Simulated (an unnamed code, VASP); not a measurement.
# GeSe: VASP beside the unnamed code, part 3 of 3

Aim: how closely do two programs agree when they are given the same cell, functional and k mesh? The cell is taken from a series of runs on this material, whose earlier steps may have relaxed, scaled, displaced or heated it; both programs get it as it stands.

VASP 6.6.1 and the unnamed code.

So far: The structure; the unnamed code: zone-centre phonons, PBE; VASP: zone-centre phonons, PBE.

### Step 3. VASP: zone-centre phonons, PBE (continued)

Level of this step: PBE; plane waves and PAW (Ge_d, Se) (VASP).

Numbers of over 12 decimals in the logs are rounded to 6 here.

Parts of OUTCAR (step 3):

```text
ion  position               nearest neighbor table
   1  0.127  0.750  0.880-   6 2.59   8 2.61   8 2.61
   2  0.627  0.750  0.620-   5 2.59   7 2.61   7 2.61
   3  0.373  0.250  0.380-   8 2.59   6 2.61   6 2.61
   4  0.873  0.250  0.120-   7 2.59   5 2.61   5 2.61
   5  0.853  0.750  0.502-   2 2.59   4 2.61   4 2.61
   6  0.353  0.750  0.998-   1 2.59   3 2.61   3 2.61
   7  0.647  0.250  0.002-   4 2.59   2 2.61   2 2.61
   8  0.147  0.250  0.498-   3 2.59   1 2.61   1 2.61

  LATTYP: Found a simple orthorhombic cell.
 ALAT       =     3.8869636119
 B/A-ratio  =     1.1613793034
 C/A-ratio  =     2.8829392000

 Subroutine GETGRP returns: Found  8 space group operations
 (whereof  2 operations were pure point group operations)

The static configuration has the point symmetry S_2 .
 The point group associated with its full space group is D_2h.

 Found     48 irreducible k-points:

   k-points           NKPTS =     48   k-points in BZ     NKDIM =     48   number of bands    NBANDS=     49

   dimension x,y,z NGX =    84 NGY =   28 NGZ =   36
   dimension x,y,z NGXF=   168 NGYF=   56 NGZF=   72

   ENCUT  =  500.0 eV  36.75 Ry    6.06 a.u.  20.43  7.09  8.23*2*pi/ulx,y,z

   NELECT =      80.0000    total number of electrons

 k-points in reciprocal lattice and weights: Automatic mesh
   0.00000000  0.00000000  0.00000000       0.007
   0.25000000  0.00000000  0.00000000       0.014
   0.50000000  0.00000000  0.00000000       0.007
   0.00000000  0.16666667  0.00000000       0.014
   0.25000000  0.16666667  0.00000000       0.028
   0.50000000  0.16666667  0.00000000       0.014
   0.00000000  0.33333333  0.00000000       0.014
   0.25000000  0.33333333  0.00000000       0.028
   0.50000000  0.33333333  0.00000000       0.014
[...]
0.25000000  0.50000000  0.50000000       0.014
   0.50000000  0.50000000  0.50000000       0.007

 average (electrostatic) potential at core
       1 -75.5013       2 -75.5013       3 -75.5013       4 -75.5013       5 -54.5172
       6 -54.5172       7 -54.5172       8 -54.5172

[...]
3.95431      2.91522      4.50632         0.009074     -0.000000     -0.013045
      7.25157      0.97174      0.00791        -0.009074      0.000000      0.013045
      1.64863      0.97174      2.24921        -0.009074      0.000000     -0.013045
 -----------------------------------------------------------------------------------
    total drift:                                0.000000     -0.000000      0.000000

 Eigenvectors and eigenvalues of the dynamical matrix
 ----------------------------------------------------

   1 f  =    6.644829 THz    41.750691 2PiTHz  221.647633 cm-1    27.480792 meV
             X         Y         Z           dx          dy          dz
      1.424923  2.915223  3.970972     0.304319   -0.000000   -0.184868
      7.027863  2.915223  2.800386    -0.304319   -0.000000   -0.184868
      4.178016  0.971741  1.713853     0.304319   -0.000000    0.184868
      9.780956  0.971741  0.543267    -0.304319   -0.000000    0.184868
      9.557246  2.915223  2.265034     0.308361    0.000000   -0.167712
      3.954306  2.915223  4.506325    -0.308361   -0.000000   -0.167712
      7.251574  0.971741  0.007914     0.308361   -0.000000    0.167712
      1.648634  0.971741  2.249205    -0.308361   -0.000000    0.167712

   2 f  =    5.981171 THz    37.580809 2PiTHz  199.510406 cm-1    24.736127 meV
             X         Y         Z           dx          dy          dz
      1.424923  2.915223  3.970972    -0.193922    0.000000    0.301518
      7.027863  2.915223  2.800386    -0.193922   -0.000000   -0.301518
      4.178016  0.971741  1.713853    -0.193922    0.000000   -0.301518
      9.780956  0.971741  0.543267    -0.193922   -0.000000    0.301518
      9.557246  2.915223  2.265034     0.185936    0.000000   -0.294804
      3.954306  2.915223  4.506325     0.185936   -0.000000    0.294804
      7.251574  0.971741  0.007914     0.185936    0.000000    0.294804
      1.648634  0.971741  2.249205     0.185936   -0.000000   -0.294804

   3 f  =    5.803197 THz    36.462564 2PiTHz  193.573824 cm-1    24.000085 meV
             X         Y         Z           dx          dy          dz
      1.424923  2.915223  3.970972    -0.170298    0.000000   -0.305730
      7.027863  2.915223  2.800386     0.170298   -0.000000   -0.305730
      4.178016  0.971741  1.713853    -0.170298    0.000000    0.305730
      9.780956  0.971741  0.543267     0.170298   -0.000000    0.305730
      9.557246  2.915223  2.265034    -0.182253    0.000000   -0.307102
      3.954306  2.915223  4.506325     0.182253   -0.000000   -0.307102
      7.251574  0.971741  0.007914    -0.182253    0.000000    0.307102
      1.648634  0.971741  2.249205     0.182253   -0.000000    0.307102

   4 f  =    5.568253 THz    34.986367 2PiTHz  185.736935 cm-1    23.028435 meV
             X         Y         Z           dx          dy          dz
      1.424923  2.915223  3.970972     0.130720    0.000000   -0.348627
      7.027863  2.915223  2.800386     0.130720   -0.000000    0.348627
      4.178016  0.971741  1.713853    -0.130720    0.000000   -0.348627
      9.780956  0.971741  0.543267    -0.130720   -0.000000    0.348627
      9.557246  2.915223  2.265034     0.020213   -0.000000   -0.333111
      3.954306  2.915223  4.506325     0.020213   -0.000000    0.333111
      7.251574  0.971741  0.007914    -0.020213    0.000000   -0.333111
      1.648634  0.971741  2.249205    -0.020213   -0.000000    0.333111

   5 f  =    5.476816 THz    34.411851 2PiTHz  182.686922 cm-1    22.650281 meV
             X         Y         Z           dx          dy          dz
      1.424923  2.915223  3.970972     0.149338    0.000000   -0.344397
      7.027863  2.915223  2.800386    -0.149338    0.000000   -0.344397
      4.178016  0.971741  1.713853    -0.149338   -0.000000   -0.344397
      9.780956  0.971741  0.543267     0.149338    0.000000   -0.344397
      9.557246  2.915223  2.265034     0.005673   -0.000000    0.330238
      3.954306  2.915223  4.506325    -0.005673    0.000000    0.330238
      7.251574  0.971741  0.007914    -0.005673   -0.000000    0.330238
      1.648634  0.971741  2.249205     0.005673   -0.000000    0.330238

   6 f  =    5.428465 THz    34.108054 2PiTHz  181.074113 cm-1    22.450319 meV
             X         Y         Z           dx          dy          dz
      1.424923  2.915223  3.970972    -0.303587    0.000000   -0.161188
      7.027863  2.915223  2.800386    -0.303587   -0.000000    0.161188
      4.178016  0.971741  1.713853    -0.303587    0.000000    0.161188
      9.780956  0.971741  0.543267    -0.303587   -0.000000   -0.161188
      9.557246  2.915223  2.265034     0.290397    0.000000    0.217998
      3.954306  2.915223  4.506325     0.290397   -0.000000   -0.217998
      7.251574  0.971741  0.007914     0.290397    0.000000   -0.217998
      1.648634  0.971741  2.249205     0.290397   -0.000000    0.217998

   7 f  =    5.182806 THz    32.564533 2PiTHz  172.879814 cm-1    21.434356 meV
             X         Y         Z           dx          dy          dz
      1.424923  2.915223  3.970972    -0.338070    0.000000   -0.079697
      7.027863  2.915223  2.800386     0.338070   -0.000000   -0.079697
      4.178016  0.971741  1.713853     0.338070   -0.000000   -0.079697
      9.780956  0.971741  0.543267    -0.338070    0.000000   -0.079697
      9.557246  2.915223  2.265034    -0.351583   -0.000000    0.075806
      3.954306  2.915223  4.506325     0.351583    0.000000    0.075806
      7.251574  0.971741  0.007914     0.351583    0.000000    0.075806
      1.648634  0.971741  2.249205    -0.351583   -0.000000    0.075806

   8 f  =    5.079630 THz    31.916257 2PiTHz  169.438219 cm-1    21.007652 meV
             X         Y         Z           dx          dy          dz
      1.424923  2.915223  3.970972    -0.309182   -0.000000   -0.033138
      7.027863  2.915223  2.800386    -0.309182   -0.000000    0.033138
      4.178016  0.971741  1.713853     0.309182    0.000000   -0.033138
      9.780956  0.971741  0.543267     0.309182    0.000000    0.033138
      9.557246  2.915223  2.265034     0.386412   -0.000000   -0.063201
      3.954306  2.915223  4.506325     0.386412   -0.000000    0.063201
      7.251574  0.971741  0.007914    -0.386412    0.000000   -0.063201
      1.648634  0.971741  2.249205    -0.386412    0.000000    0.063201

   9 f  =    4.718353 THz    29.646285 2PiTHz  157.387310 cm-1    19.513531 meV
             X         Y         Z           dx          dy          dz
      1.424923  2.915223  3.970972    -0.000000    0.291447    0.000000
      7.027863  2.915223  2.800386     0.000000    0.291447    0.000000
      4.178016  0.971741  1.713853     0.000000   -0.291447    0.000000
      9.780956  0.971741  0.543267     0.000000   -0.291447    0.000000
      9.557246  2.915223  2.265034    -0.000000    0.406274   -0.000000
      3.954306  2.915223  4.506325     0.000000    0.406274   -0.000000
      7.251574  0.971741  0.007914     0.000000   -0.406274   -0.000000
      1.648634  0.971741  2.249205    -0.000000   -0.406274   -0.000000

  10 f  =    4.621003 THz    29.034620 2PiTHz  154.140077 cm-1    19.110925 meV
             X         Y         Z           dx          dy          dz
      1.424923  2.915223  3.970972     0.000000    0.302613    0.000000
      7.027863  2.915223  2.800386    -0.000000   -0.302613    0.000000
      4.178016  0.971741  1.713853    -0.000000   -0.302613    0.000000
      9.780956  0.971741  0.543267     0.000000    0.302613    0.000000
      9.557246  2.915223  2.265034     0.000000   -0.398027    0.000000
      3.954306  2.915223  4.506325    -0.000000    0.398027   -0.000000
      7.251574  0.971741  0.007914    -0.000000    0.398027   -0.000000
      1.648634  0.971741  2.249205     0.000000   -0.398027   -0.000000

  11 f  =    4.467113 THz    28.067698 2PiTHz  149.006846 cm-1    18.474486 meV
             X         Y         Z           dx          dy          dz
      1.424923  2.915223  3.970972     0.000000    0.356968    0.000000
      7.027863  2.915223  2.800386     0.000000   -0.356968   -0.000000
      4.178016  0.971741  1.713853    -0.000000    0.356968   -0.000000
      9.780956  0.971741  0.543267    -0.000000   -0.356968   -0.000000
    [... 145 further lines ...]
      7.251574  0.971741  0.007914     0.000000   -0.362440    0.000000
      1.648634  0.971741  2.249205     0.000000   -0.362440    0.000000

 ELASTIC MODULI CONTR FROM IONIC RELAXATION (kBar)
 Direction    XX          YY          ZZ          XY          YZ          ZX
 --------------------------------------------------------------------------------
 XX        -883.0254   -148.5294   -101.6915      0.0000      0.0000     -0.0000
 YY        -148.5294   -135.2253   -224.6311     -0.0000      0.0000     -0.0000
 ZZ        -101.6915   -224.6311   -476.7955     -0.0000     -0.0000     -0.0000
 XY           0.0000     -0.0000     -0.0000   -125.1474      0.0000     -0.0000
 YZ           0.0000      0.0000     -0.0000      0.0000   -224.7701      0.0000
 ZX          -0.0000     -0.0000     -0.0000     -0.0000      0.0000   -124.9889
 --------------------------------------------------------------------------------
```

### Step 4. Comparison

Known differences besides the potentials themselves: fixed occupations in the unnamed code, narrow Gaussian smearing in VASP; the data sets hold 120 valence electrons in the unnamed code (on its default PAW (the set named soft_2) files) and 80 in VASP; the cutoff is 420 eV in the unnamed code and 500 eV in VASP. Total energies have different zeros and are not compared.

Both answers:

```
              quantity  unnamed  VASP  difference
 optical mode 1 (cm⁻¹)    24.5   27.4        -2.9
 optical mode 2 (cm⁻¹)    27.9   28.5        -0.6
 optical mode 3 (cm⁻¹)    45.2   46.6        -1.4
 optical mode 4 (cm⁻¹)    70.0   70.4     -0.61 %
 optical mode 5 (cm⁻¹)    72.1   71.4     +0.93 %
 optical mode 6 (cm⁻¹)    72.4   74.2     -2.45 %
 optical mode 7 (cm⁻¹)    72.8   74.9     -2.83 %
 optical mode 8 (cm⁻¹)    81.8   81.9     -0.15 %
 optical mode 9 (cm⁻¹)    94.1   94.2     -0.10 %
optical mode 10 (cm⁻¹)   145.2  147.0     -1.24 %
optical mode 11 (cm⁻¹)   146.7  149.0     -1.56 %
optical mode 12 (cm⁻¹)   152.6  154.1     -0.99 %
optical mode 13 (cm⁻¹)   155.4  157.4     -1.26 %
optical mode 14 (cm⁻¹)   168.3  169.4     -0.65 %
optical mode 15 (cm⁻¹)   171.6  172.9     -0.76 %
optical mode 16 (cm⁻¹)   179.3  181.1     -1.00 %
optical mode 17 (cm⁻¹)   181.6  182.7     -0.59 %
optical mode 18 (cm⁻¹)   185.2  185.7     -0.29 %
optical mode 19 (cm⁻¹)   192.1  193.6     -0.76 %
optical mode 20 (cm⁻¹)   197.1  199.5     -1.23 %
optical mode 21 (cm⁻¹)   218.2  221.6     -1.57 %
```

Modes are paired by rising frequency, not by their patterns, so a pair may set unlike modes beside each other; they are those without the splitting of longitudinal modes.

### Step 5. What came out

```json
{
 "r.m.s. difference of the optical zone-centre modes, each program's sorted by frequency (zone-centre phonons, PBE)": "1.7 cm⁻¹",
 "difference in optical mode 7 (zone-centre phonons, PBE)": "-2.8 %"
}
```

The r.m.s. difference of the optical zone-centre modes, each program's sorted by frequency is 1.7 cm⁻¹ (zone-centre phonons, PBE). The data sets hold unlike numbers of valence electrons (120 in the unnamed code and 80 in VASP), so part of the differences may come from the potentials. Among the rows given in per cent, the largest difference of the zone-centre phonons, PBE pair is in optical mode 7, -2.8 %. How closely two codes agree says nothing of how well the functional describes the real material.

Wall times of the underlying runs (DFPT phonons, PBE, GeSe, 8 atoms, k-mesh 4×6×6), on shared hosts:

| program | cutoff | hardware | wall time |
| --- | --- | --- | --- |
| VASP | 500 eV | 2 MPI ranks of AMD EPYC 7R13 (Zen 3) | not given |
| unnamed code | 420 eV | 1 × NVIDIA GB200 with 16 threads of Arm Neoverse V2 | 6.7 s |

[Lines on the potential files, build, host, timing and source positions are cut from VASP's logs without a mark.]

[Logs are printed without paths, hosts, clocks, repeated set-up lines and the standing remarks that a program may print on its own settings, such as how far it seeks lower states.]

[Hosts, paths, dates, database ids (printed as entryN), source tags and the programs' standing remarks are cut or masked in the printed files.]

[VASP runs that did not converge can be left out without a line of their own.]
